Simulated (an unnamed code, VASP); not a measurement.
# RbBr in two plane-wave programs

One calculation is typed for both programs; each brings its own data sets. How far apart do they land? The cell is taken from a series of runs on this material, whose earlier steps may have relaxed, scaled, displaced or heated it; both programs get it as it stands.

Method: plane waves, with VASP 6.6.1 beside it; PBEsol, spin-orbit coupling, in the unnamed code.

## (1) The structure

It takes space group Fm-3m (No. 225, cubic). Conventional cell: a = 6.854 Å, b = 6.854 Å, c = 6.854 Å, α = 90.00°, β = 90.00°, γ = 90.00°. Nearest to Rb lie 6 Br at 3.43 Å. Br has 6 Rb at 3.43 Å nearest. Farther neighbours and most contacts between anions are not listed.

## (2) VASP: single point, PBEsol, spin-orbit coupling

With cell and atoms fixed, the geometry can't cause a difference; cores, projectors, grids and the points listed under the comparison can.

Lines of VASP's logs that name or quote its potential files are left out.

INCAR

```
PREC = Accurate ; ENCUT = 520
EDIFF = 1E-7 ; ISMEAR = 0
SIGMA = 0.01 ; LREAL = False
LASPH = True ; NELM = 150
ALGO = Normal ; ISIF = 2
LWAVE = False ; LCHARG = True
MAGMOM = 0 0 0 0 0 0 ; LORBIT = 11
LSORBIT = True ; GGA_COMPAT = False
LORBMOM = True ; GGA = PS
LVHAR = True ; NBANDS = 28
```

POSCAR

```
RbBr
1.0
    0.0000000000      3.4270000000      3.4270000000
    3.4270000000      0.0000000000      3.4270000000
    3.4270000000      3.4270000000      0.0000000000
Rb Br
1 1
Direct
    0.0000000000      0.0000000000      0.0000000000
    0.5000000000      0.5000000000      0.5000000000
```

KPOINTS

```
Automatic mesh
0
Gamma
  6 6 6
```

PAW data sets: Rb_sv and Br (PBE family, release 64).

Launch:

```sh
$ mpirun -np 1 vasp_ncl > vasp.out
```

Numbers of over 12 decimals in the logs are rounded to 6 here.

Output:

```text
[banner, memory and clock lines left out]
POSCAR found type information on POSCAR RbBr
 POSCAR found :  2 types and       2 ions
|                                                                             |
|                                                                             |
|     You enforced a specific xc type in the INCAR file but a different       |
|     [... a line on the potential file left out ...]
|     I HOPE YOU KNOW WHAT YOU ARE DOING!                                     |
|                                                                             |

 LDA part: xc-table for (Slater+PW92), standard interpolation
 POSCAR, INCAR and KPOINTS ok, starting setup
 FFT: planning ... GRIDC
 FFT: planning ... GRID_SOFT
 FFT: planning ... GRID
 WAVECAR not read
 entering main loop
N       E                     dE             d eps       ncg     rms          rms(c)
DAV:   1     0.961648173240E+02    0.96165E+02   -0.65939E+03   896   0.977E+02
DAV:   2     0.177362583458E+01   -0.94391E+02   -0.88825E+02  1196   0.189E+02
DAV:   3    -0.642303189011E+01   -0.81967E+01   -0.81586E+01  1324   0.554E+01
DAV:   4    -0.661052098162E+01   -0.18749E+00   -0.18720E+00  1296   0.768E+00
DAV:   5    -0.661354900493E+01   -0.30280E-02   -0.30279E-02  1172   0.796E-01    0.331E+00
DAV:   6    -0.641355615724E+01    0.19999E+00   -0.26218E-01  1040   0.245E+00    0.222E+00
DAV:   7    -0.639588685110E+01    0.17669E-01   -0.10959E-01  1116   0.163E+00    0.143E+00
DAV:   8    -0.640214181052E+01   -0.62550E-02   -0.12070E-02  1284   0.484E-01    0.653E-01
DAV:   9    -0.640714785027E+01   -0.50060E-02   -0.43456E-03   940   0.446E-01    0.833E-02
DAV:  10    -0.640763652427E+01   -0.48867E-03   -0.35243E-04  1120   0.109E-01    0.556E-02
DAV:  11    -0.640792059913E+01   -0.28407E-03   -0.29103E-04   944   0.962E-02    0.197E-02
DAV:  12    -0.640792814923E+01   -0.75501E-05   -0.58206E-06  1308   0.153E-02    0.740E-03
DAV:  13    -0.640793212835E+01   -0.39791E-05   -0.57673E-06   952   0.136E-02    0.605E-03
DAV:  14    -0.640793233844E+01   -0.21008E-06   -0.21646E-06  1020   0.753E-03    0.711E-04
DAV:  15    -0.640793235851E+01   -0.20071E-07   -0.40946E-08   848   0.140E-03
   1 F= -.64079324E+01 E0= -.64079324E+01  d E =-.985613E-41  mag=     0.0000     0.0000    -0.0000
```

Hardware: 1 MPI rank of an x86-64 processor (model not recorded), shared host.

OUTCAR, selected parts (step 2):

```text
 ion  position               nearest neighbor table
   1  0.000  0.000  0.000-   2 3.43   2 3.43   2 3.43   2 3.43   2 3.43   2 3.43
   2  0.500  0.500  0.500-   1 3.43   1 3.43   1 3.43   1 3.43   1 3.43   1 3.43

The overall configuration has the point symmetry O_h .

----------------------------------------------------------------------------------------

  volume of cell :      80.4956

  direct lattice vectors                    reciprocal lattice vectors
     0.000000000  3.427000000  3.427000000    -0.145900204  0.145900204  0.145900204
     3.427000000  0.000000000  3.427000000     0.145900204 -0.145900204  0.145900204
     3.427000000  3.427000000  0.000000000     0.145900204  0.145900204 -0.145900204

 Following reciprocal coordinates:
            Coordinates               Weight
  0.000000  0.000000  0.000000      1.000000
  0.166667  0.000000  0.000000      8.000000
  0.333333  0.000000  0.000000      8.000000
  0.500000  0.000000  0.000000      4.000000
  0.166667  0.166667  0.000000      6.000000
  0.333333  0.166667  0.000000     24.000000
  0.500000  0.166667  0.000000     24.000000
 -0.333333  0.166667  0.000000     24.000000
 -0.166667  0.166667  0.000000     12.000000
  0.333333  0.333333  0.000000      6.000000
  0.500000  0.333333  0.000000     24.000000
 -0.333333  0.333333  0.000000     12.000000
  0.500000  0.500000  0.000000      3.000000
  0.500000  0.333333  0.166667     24.000000
 -0.333333  0.333333  0.166667     24.000000
 -0.333333  0.500000  0.166667     12.000000
[...]
16      -1.8488      1.00000
     17       3.6497      0.00000
     18       3.6497      0.00000
     19       5.1695      0.00000
     20       5.1695      0.00000
     21       7.2052      0.00000
     22       7.2052      0.00000
     23       7.3012      0.00000
     24       7.3012      0.00000
     25       7.5241      0.00000
     26       7.5241      0.00000
     27       8.9669      0.00000
     28       8.9715      0.00000

 k-point    14 :       0.5000    0.3333    0.1667
  band No.  band energies     occupation
      1     -26.1927      1.00000
      2     -26.1927      1.00000
      3     -14.0368      1.00000
      4     -14.0368      1.00000
      5     -10.8998      1.00000
      6     -10.8998      1.00000
      7     -10.0867      1.00000
      8     -10.0867      1.00000
      9     -10.0312      1.00000
     10     -10.0312      1.00000
     11      -2.6468      1.00000
     12      -2.6468      1.00000
     13      -2.1889      1.00000
     14      -2.1889      1.00000
     15      -1.9724      1.00000
     16      -1.9724      1.00000
     17       4.5945      0.00000
     18       4.5945      0.00000
     19       4.9037      0.00000
     20       4.9037      0.00000
     21       6.8820      0.00000
     22       6.8820      0.00000
     23       7.5458      0.00000
     24       7.5458      0.00000
     25       7.6714      0.00000
     26       7.6714      0.00000
     27       7.9882      0.00000
     28       7.9882      0.00000

 k-point    15 :      -0.3333    0.3333    0.1667
  band No.  band energies     occupation
      1     -26.1911      1.00000
      2     -26.1911      1.00000
      3     -14.0296      1.00000
      4     -14.0296      1.00000
      5     -10.9137      1.00000
      6     -10.9137      1.00000
      7     -10.1159      1.00000
      8     -10.1159      1.00000
      9     -10.0315      1.00000
     10     -10.0315      1.00000
     11      -2.6305      1.00000
     12      -2.6305      1.00000
     13      -2.2135      1.00000
     14      -2.2135      1.00000
     15      -2.0605      1.00000
     16      -2.0605      1.00000
     17       5.0659      0.00000
     18       5.0659      0.00000
     19       5.2938      0.00000
     20       5.2938      0.00000
     21       6.6092      0.00000
     22       6.6092      0.00000
     23       6.8687      0.00000
     24       6.8687      0.00000
     25       8.3172      0.00000
     26       8.3172      0.00000
     27       8.9871      0.00000
     28       8.9904      0.00000

 k-point    16 :      -0.3333    0.5000    0.1667
  band No.  band energies     occupation
      1     -26.1905      1.00000
      2     -26.1905      1.00000
      3     -14.0050      1.00000
      4     -14.0050      1.00000
      5     -10.9430      1.00000
      6     -10.9430      1.00000
      7     -10.1549      1.00000
      8     -10.1549      1.00000
      9     -10.0554      1.00000
     10     -10.0554      1.00000
     11      -2.5035      1.00000
     12      -2.5035      1.00000
     13      -2.1467      1.00000
     14      -2.1467      1.00000
     15      -2.0205      1.00000
     16      -2.0205      1.00000
     17       4.3539      0.00000
     18       4.3539      0.00000
     19       5.9113      0.00000
     20       5.9113      0.00000
     21       6.0292      0.00000
     22       6.0292      0.00000
     23       7.0130      0.00000
     24       7.0130      0.00000
     25       8.0854      0.00000
     26       8.0854      0.00000
     27       9.0081      0.00000
     28       9.0083      0.00000

------------------------ aborting loop because EDIFF is reached ----------------------------------------

  FORCE on cell =-STRESS in cart. coord.  units (eV):
  Direction    XX          YY          ZZ          XY          YZ          ZX
  --------------------------------------------------------------------------------------
  augment    -7.00624    -7.00624    -7.00624     0.00001     0.00001     0.00001
  -------------------------------------------------------------------------------------
  Total       -0.0104309     -0.0104309     -0.0104309     -0.0000000     -0.0000000      0.0000000
  in kB       -0.2076159     -0.2076159     -0.2076159     -0.0000000     -0.0000000      0.0000000
  external PRESSURE =      -0.2076159 kB  Pullay stress =       0.0000000 kB

 VOLUME and BASIS-vectors are now :
 -----------------------------------------------------------------------------
  energy-cutoff  :      520.00
  volume of cell :       80.50
      direct lattice vectors                 reciprocal lattice vectors
     0.000000000  3.427000000  3.427000000    -0.145900204  0.145900204  0.145900204
     3.427000000  0.000000000  3.427000000     0.145900204 -0.145900204  0.145900204
     3.427000000  3.427000000  0.000000000     0.145900204  0.145900204 -0.145900204

 POSITION                                       TOTAL-FORCE (eV/Angst)
 -----------------------------------------------------------------------------------
      0.00000      0.00000      0.00000        -0.000000      0.000000      0.000000
      3.42700      3.42700      3.42700         0.000000     -0.000000     -0.000000
 -----------------------------------------------------------------------------------
    total drift:                                0.000000      0.000000      0.000000

  FREE ENERGIE OF THE ION-ELECTRON SYSTEM (eV)
  ---------------------------------------------------
  free  energy   TOTEN  =        -6.4079323585 eV

  energy  without entropy=       -6.4079323585  energy(sigma->0) =       -6.40793236

 orbital moment (x)

 # of ion     p       d       tot
 ----------------------------------------
  1         0.000  -0.000  -0.000
  2         0.000  -0.000  -0.000
 ----------------------------------------
            0.000  -0.000  -0.000

 orbital moment (y)

 # of ion     p       d       tot
 ----------------------------------------
  1         0.000   0.000   0.000
  2         0.000  -0.000  -0.000
 ----------------------------------------
            0.000   0.000   0.000

 orbital moment (z)

 # of ion     p       d       tot
 ----------------------------------------
  1         0.000   0.000   0.000
  2         0.000  -0.000  -0.000
 ----------------------------------------
            0.000  -0.000  -0.000

 Spin-Orbit-Coupling matrix elements

 Ion:    1  E_soc:     -0.0532313
 l=   1
     0.0000000    -0.0088626    -0.0088626
    -0.0088626     0.0000000    -0.0088626
    -0.0088626    -0.0088626     0.0000000
 l=   2
     0.0000000     0.0000008     0.0000000     0.0000008    -0.0000101
     0.0000008     0.0000000    -0.0000076     0.0000008    -0.0000025
     0.0000000    -0.0000076     0.0000000    -0.0000076     0.0000000
     0.0000008     0.0000008    -0.0000076     0.0000000    -0.0000025
    -0.0000101    -0.0000025     0.0000000    -0.0000025     0.0000000
 l=   3
     0.0000000     0.0000000     0.0000000     0.0000000     0.0000000     0.0000000     0.0000000
     0.0000000     0.0000000     0.0000000     0.0000000     0.0000000     0.0000000     0.0000000
     0.0000000     0.0000000     0.0000000     0.0000000     0.0000000     0.0000000     0.0000000
     0.0000000     0.0000000     0.0000000     0.0000000     0.0000000     0.0000000     0.0000000
     0.0000000     0.0000000     0.0000000     0.0000000     0.0000000     0.0000000     0.0000000
     0.0000000     0.0000000     0.0000000     0.0000000     0.0000000     0.0000000     0.0000000
     0.0000000     0.0000000     0.0000000     0.0000000     0.0000000     0.0000000     0.0000000

 Ion:    2  E_soc:     -0.0520219
 l=   1
     0.0000000    -0.0086699    -0.0086699
    -0.0086699     0.0000000    -0.0086699
    -0.0086699    -0.0086699     0.0000000
 l=   2
     0.0000000    -0.0000000     0.0000000    -0.0000000    -0.0000004
    -0.0000000     0.0000000    -0.0000003    -0.0000000    -0.0000001
     0.0000000    -0.0000003     0.0000000    -0.0000003     0.0000000
    -0.0000000    -0.0000000    -0.0000003     0.0000000    -0.0000001
    -0.0000004    -0.0000001     0.0000000    -0.0000001     0.0000000
 l=   3
     0.0000000     0.0000000     0.0000000     0.0000000     0.0000000     0.0000000     0.0000000
     0.0000000     0.0000000     0.0000000     0.0000000     0.0000000     0.0000000     0.0000000
     0.0000000     0.0000000     0.0000000     0.0000000     0.0000000     0.0000000     0.0000000
     0.0000000     0.0000000     0.0000000     0.0000000     0.0000000     0.0000000     0.0000000
     0.0000000     0.0000000     0.0000000     0.0000000     0.0000000     0.0000000     0.0000000
     0.0000000     0.0000000     0.0000000     0.0000000     0.0000000     0.0000000     0.0000000
     0.0000000     0.0000000     0.0000000     0.0000000     0.0000000     0.0000000     0.0000000

 total charge
# of ion       s       p       d       tot
------------------------------------------
    1        1.938   5.350   0.024   7.312
    2        1.592   3.278   0.001   4.872
--------------------------------------------------
tot          3.530   8.629   0.025  12.184

 magnetization (x)
# of ion       s       p       d       tot
------------------------------------------
    1        0.000  -0.000   0.000   0.000
    2       -0.000  -0.000   0.000  -0.000
--------------------------------------------------
tot          0.000  -0.000   0.000  -0.000

 magnetization (y)
# of ion       s       p       d       tot
------------------------------------------
    1        0.000   0.000   0.000   0.000
    2       -0.000  -0.000  -0.000  -0.000
--------------------------------------------------
tot          0.000  -0.000  -0.000  -0.000

 magnetization (z)
# of ion       s       p       d       tot
------------------------------------------
    1        0.000   0.000  -0.000   0.000
    2        0.000   0.000   0.000   0.000
--------------------------------------------------
tot          0.000   0.000  -0.000   0.000
```

The run ends at a pressure of -0.02 GPa.

[end of part 1 of 2]

[Lines on the potential files, build, host, timing and source positions are cut from VASP's logs without a mark.]

[Logs are printed without paths, hosts, clocks, repeated set-up lines and the standing remarks that a program may print on its own settings, such as how far it seeks lower states.]

[Hosts, paths, dates, database ids (printed as entryN), source tags and the programs' standing remarks are cut or masked in the printed files.]

[VASP runs that did not converge can be left out without a line of their own.]
